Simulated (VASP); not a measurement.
# LiMgAlH6: single point with PBE

The system is LiMgAlH6.

```
CELL_PARAMETERS angstrom
8.08050 0.00000 0.00000
-4.04025 6.99792 0.00000
0.00000 0.00000 4.41750
ATOMIC_POSITIONS crystal
Li 0.25428 0.26838 0.47024
Li 0.96971 0.66344 0.50248
Li 0.72137 0.99714 0.54703
Mg 0.58319 0.61928 0.98194
Mg 0.97428 0.35200 0.05361
Mg 0.31473 0.96095 0.97340
Al 0.97607 0.99671 0.04684
Al 0.32016 0.65367 0.49519
Al 0.63563 0.31236 0.49675
H 0.22011 0.12307 0.92367
H 0.85341 0.79581 0.75104
H 0.92882 0.14287 0.84149
H 0.07130 0.84907 0.26909
H 0.75994 0.85791 0.21836
H 0.07430 0.21514 0.24027
H 0.85160 0.41704 0.71617
H 0.53822 0.10304 0.76496
H 0.54654 0.43397 0.74565
H 0.41244 0.54339 0.30830
H 0.12487 0.58099 0.26533
H 0.45075 0.83533 0.22852
H 0.49509 0.73768 0.75108
H 0.21866 0.45236 0.75353
H 0.23078 0.80442 0.62449
H 0.76254 0.23008 0.33741
H 0.35413 0.13971 0.33155
H 0.69853 0.48033 0.27475
```

The cell comes from a database or a generator and needn't be the stable form of this composition.

- Program: VASP 6.6.1
- Task: single point
- Functional: PBE
- Potentials or basis: VASP PAW PBE potentials, release 64 (Li_sv, Mg, Al, H)
- Cutoff: 520 eV
- k mesh: 1 × 1 × 2
- Occupations: fermi-dirac, width 0.05 eV
- Spin: no spin polarisation
- Dipole correction: no
- Further INCAR settings: LREAL = Auto; ALGO = Normal; EDIFF = 1e-07; NBANDS = 40

```
Largest force          : 2.890 eV/Å
Band gap on the k mesh : 2.66 eV, direct
```

Forces in eV/Å, atoms in the order of the input:
```
Li   0.235  0.415  0.840
Li  -0.122 -0.018  0.312
Li  -0.252 -0.155  0.015
Mg   0.526  0.465  0.619
Mg  -0.211  0.595 -0.468
Mg   0.247 -0.166  0.857
Al   1.100 -1.050 -0.411
Al  -0.507  0.410  0.128
Al  -1.108 -1.646  2.102
H   -0.910 -0.306 -0.799
H    0.166  0.360  0.477
H   -0.529 -0.789 -0.905
H   -0.550  0.947 -1.100
H   -0.047  0.518  0.221
H   -0.100 -0.607  0.610
H   -0.090  0.340  0.328
H    0.500  0.729 -0.514
H    0.289 -1.028 -0.706
H    0.352 -0.666 -0.216
H   -0.315 -0.410 -0.100
H   -0.541  0.288  0.159
H    0.097  0.815 -0.315
H   -0.414  0.128 -0.241
H    0.192 -0.575  0.500
H    0.457 -0.667 -0.640
H    1.477  0.770  0.267
H    0.057  1.304 -1.020
```

Levels at points of the mesh, in eV from the valence-band top:
```
           k point  band 18  band 19  band 20  band 21  band 22  band 23  band 24  band 25
(0.00, 0.00, 0.00)    -0.59    -0.45    -0.21     0.00     2.66     4.01     4.68     4.81
(0.00, 0.00, 0.50)    -1.04    -0.75    -0.63    -0.48     4.04     4.52     4.77     4.98
```

Run time: 47 s on 1 thread of Intel(R) Xeon(R) Platinum 8559C (Emerald Rapids) (shared host), peak memory 0.33 GiB.

Caveat: the k mesh is coarse (spacing up to 0.90 Å⁻¹), so the values aren't converged; forces of over 1 eV/Å show positions far from the minimum, so gaps and moduli don't describe the material at rest. Expect the measured gap to be larger: semilocal functionals such as PBE lack the derivative discontinuity.
